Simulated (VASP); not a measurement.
# Mg3Zn (Pm-3m) in VASP: notebook, part 2 of 2

VASP 6.6.1. Earlier steps stand in the parts before.

## 3. Single point, PBEsol

This run uses another cell than the first one, of 18.07 Å³/atom, 1.028 times its volume.

Contents of INCAR:

```
PREC     = Accurate       # precision mode
ENCUT    = 520            # plane-wave cutoff, eV
EDIFF    = 1E-7           # SCF threshold, eV
ISMEAR   = 0              # smearing method
SIGMA    = 0.1            # smearing width, eV
LREAL    = False          # projectors in reciprocal space
LASPH    = True           # aspherical terms in the spheres
NELM     = 100            # most SCF steps
ALGO     = Normal         # electronic algorithm
ISIF     = 2              # what is computed and relaxed
LWAVE    = False          # write WAVECAR
LCHARG   = False          # write CHGCAR
GGA      = PS             # functional
NBANDS   = 17             # bands
```

Contents of KPOINTS:

```
regular mesh
0
Gamma
  6 6 6
```

Contents of POSCAR:

```
Mg3Zn
1.0
    4.1658396430      0.0000000000      0.0000000000
    0.0000000000      4.1658396430      0.0000000000
    0.0000000000      0.0000000000      4.1658396430
Mg Zn
3 1
Direct
    0.5000000000      0.5000000000      0.0000000000
    0.5000000000      0.0000000000      0.5000000000
    0.0000000000      0.5000000000      0.5000000000
    0.0000000000      0.0000000000      0.0000000000
```

Potentials or basis: VASP PAW PBE potentials, release 64 (Mg, Zn).

Command:

```bash
$ cat potpaw_PBE.64/Mg/POTCAR potpaw_PBE.64/Zn/POTCAR > POTCAR
$ mpirun -np 1 vasp_std > vasp.out
```

OUTCAR:

```text
PREC = Accurate
   ENCUT = 520
   EDIFF = 1E-7
   ISMEAR = 0
   LREAL = False
   LASPH = True
   NELM = 100
   ISIF = 2
   GGA = PS

 ion  position               nearest neighbor table
   1  0.500  0.500  0.000-   2 2.95   3 2.95   4 2.95   2 2.95   3 2.95   2 2.95   4 2.95   2 2.95
                             3 2.95   4 2.95   3 2.95   4 2.95
   2  0.500  0.000  0.500-   1 2.95   3 2.95   4 2.95   1 2.95   4 2.95   1 2.95   3 2.95   1 2.95
                             3 2.95   4 2.95   4 2.95   3 2.95
   3  0.000  0.500  0.500-   1 2.95   2 2.95   4 2.95   1 2.95   4 2.95   2 2.95   4 2.95   4 2.95
[... 600 lines left out ...]
  -------------------------------------------------------------------------------------
  Total        2.1003793      2.1003793      2.1003793      0.0000000      0.0000000     -0.0000000
  in kB       46.5479618     46.5479618     46.5479618      0.0000000      0.0000000     -0.0000000
  external PRESSURE =      46.5479618 kB  Pullay stress =       0.0000000 kB

 VOLUME and BASIS-vectors are now :
 -----------------------------------------------------------------------------
  energy-cutoff  :      520.00
  volume of cell :       72.29
      direct lattice vectors                 reciprocal lattice vectors
     4.165839643  0.000000000  0.000000000     0.240047646  0.000000000  0.000000000
     0.000000000  4.165839643  0.000000000     0.000000000  0.240047646  0.000000000
     0.000000000  0.000000000  4.165839643     0.000000000  0.000000000  0.240047646

 POSITION                                       TOTAL-FORCE (eV/Angst)
 -----------------------------------------------------------------------------------
      2.08292      2.08292      0.00000         0.000000      0.000000      0.000000
      2.08292      0.00000      2.08292         0.000000      0.000000      0.000000
      0.00000      2.08292      2.08292         0.000000      0.000000      0.000000
      0.00000      0.00000      0.00000         0.000000      0.000000      0.000000
 -----------------------------------------------------------------------------------
    total drift:                               -0.000000      0.000000      0.000000

  FREE ENERGIE OF THE ION-ELECTRON SYSTEM (eV)
  ---------------------------------------------------
  free  energy   TOTEN  =        -6.6919229946 eV

  energy  without entropy=       -6.6785759444  energy(sigma->0) =       -6.68524947
```

OSZICAR:

```text
N       E                     dE             d eps       ncg     rms          rms(c)
DAV:   1     0.573525123925E+02    0.57353E+02   -0.78113E+03   680   0.103E+03
DAV:   2    -0.468427410226E+01   -0.62037E+02   -0.59322E+02   705   0.193E+02
DAV:   3    -0.691770215892E+01   -0.22334E+01   -0.22152E+01   846   0.362E+01
DAV:   4    -0.693749466388E+01   -0.19793E-01   -0.19788E-01   848   0.343E+00
DAV:   5    -0.693776186973E+01   -0.26721E-03   -0.26719E-03   856   0.370E-01    0.301E+00
DAV:   6    -0.673300313024E+01    0.20476E+00   -0.12050E+00   879   0.228E+01    0.189E+00
DAV:   7    -0.670465661092E+01    0.28347E-01   -0.87402E-02   883   0.487E+00    0.856E-01
DAV:   8    -0.669228859440E+01    0.12368E-01   -0.62721E-03   759   0.484E-01    0.972E-02
DAV:   9    -0.669193322386E+01    0.35537E-03   -0.96892E-04   920   0.544E-01    0.339E-02
DAV:  10    -0.669192539166E+01    0.78322E-05   -0.57524E-05   793   0.581E-02    0.113E-02
DAV:  11    -0.669192327923E+01    0.21124E-05   -0.18361E-05   883   0.733E-02    0.436E-03
DAV:  12    -0.669192297265E+01    0.30657E-06   -0.15022E-06   851   0.216E-02    0.475E-04
DAV:  13    -0.669192299463E+01   -0.21973E-07   -0.30561E-08   463   0.114E-03
   1 F= -.66919230E+01 E0= -.66852495E+01  d E =-.133471E-01
```

Wall time 11 s (1 thread of Intel Xeon 6975P-C (Granite Rapids), shared host); peak memory 0.18 GiB.

Results:

- Free energy: -6.6919 eV
- Pressure: 4.7 GPa
- Band gap on the k mesh: none (metal or under the smearing width)

Caveat: the PAW data sets were made with another functional, which shifts forces and pressure a little.

## 4. Single point, PBEsol

This run uses another cell than the first one, of 18.56 Å³/atom, 1.056 times its volume.

Contents of INCAR:

```
ALGO = Normal ; EDIFF = 1E-6
ENCUT = 520 ; GGA = PS
ISIF = 2 ; ISMEAR = 0
LASPH = T ; LCHARG = T
LELF = T ; LREAL = F
LVHAR = T ; LWAVE = F
NBANDS = 17 ; NELM = 100
PREC = Accurate ; SIGMA = 0.1
```

Contents of KPOINTS:

```
k-points
0
Gamma
  6 6 6
```

Contents of POSCAR:

```
Mg3Zn
1.0
    4.2030366080      0.0000000000      0.0000000000
    0.0000000000      4.2030366080      0.0000000000
    0.0000000000      0.0000000000      4.2030366080
Mg Zn
3 1
Direct
    0.5000000000      0.5000000000      0.0000000000
    0.5000000000      0.0000000000      0.5000000000
    0.0000000000      0.5000000000      0.5000000000
    0.0000000000      0.0000000000      0.0000000000
```

Command:

```bash
$ cat potpaw_PBE.64/Mg/POTCAR potpaw_PBE.64/Zn/POTCAR > POTCAR
$ mpirun -np 1 vasp_std > vasp.out
```

It took 8.5 s on 1 thread of Intel Xeon 6975P-C (Granite Rapids), shared host; peak memory 0.18 GiB.

It converged, with:

```
Free energy            : -6.7390 eV
Pressure               : 3.1 GPa
Band gap on the k mesh : none (metal or under the smearing width)
```

Levels at points of the mesh, in eV from the Fermi level:
```tsv
k point	band 5	band 6	band 7	band 8	band 9	band 10	band 11	band 12	band 13	band 14
(0.00, 0.00, 0.00)	-7.10	-7.10	-0.26	-0.26	-0.26	-0.11	1.94	1.94	7.52	7.52
(0.50, 0.00, 0.00)	-7.10	-6.15	-5.63	1.43	1.43	1.92	2.21	2.21	3.14	3.35
(0.50, 0.50, 0.00)	-7.04	-4.59	-3.59	-3.59	-3.27	2.99	3.63	4.40	4.40	4.89
(0.50, 0.50, 0.50)	-7.04	-3.08	-2.00	-2.00	-2.00	-1.95	-0.58	-0.58	-0.58	12.79
```

Caveat: the PAW data sets were made with another functional, which shifts forces and pressure a little.

## 5. The runs side by side

```csv
cell,gap on the mesh (eV),pressure (GPa)
"Pm-3m, 17.59 Å³/atom",none,6.4
"Pm-3m, 18.07 Å³/atom",none,4.7
"Pm-3m, 18.56 Å³/atom",none,3.1
```

Alike in all rows: task single point; level PBEsol; potentials or basis VASP PAW PBE potentials, release 64 (Mg, Zn); no spin polarisation; k mesh 6 × 6 × 6; cutoff (eV) 520; smearing gaussian 0.1 eV.

Every run on the cell as given and a fine mesh finds a metal.

Caveats: the PAW data sets were made with another functional, which shifts forces and pressure a little.

Total energies depend on the potentials used, so only differences within one code and one set of settings carry meaning.
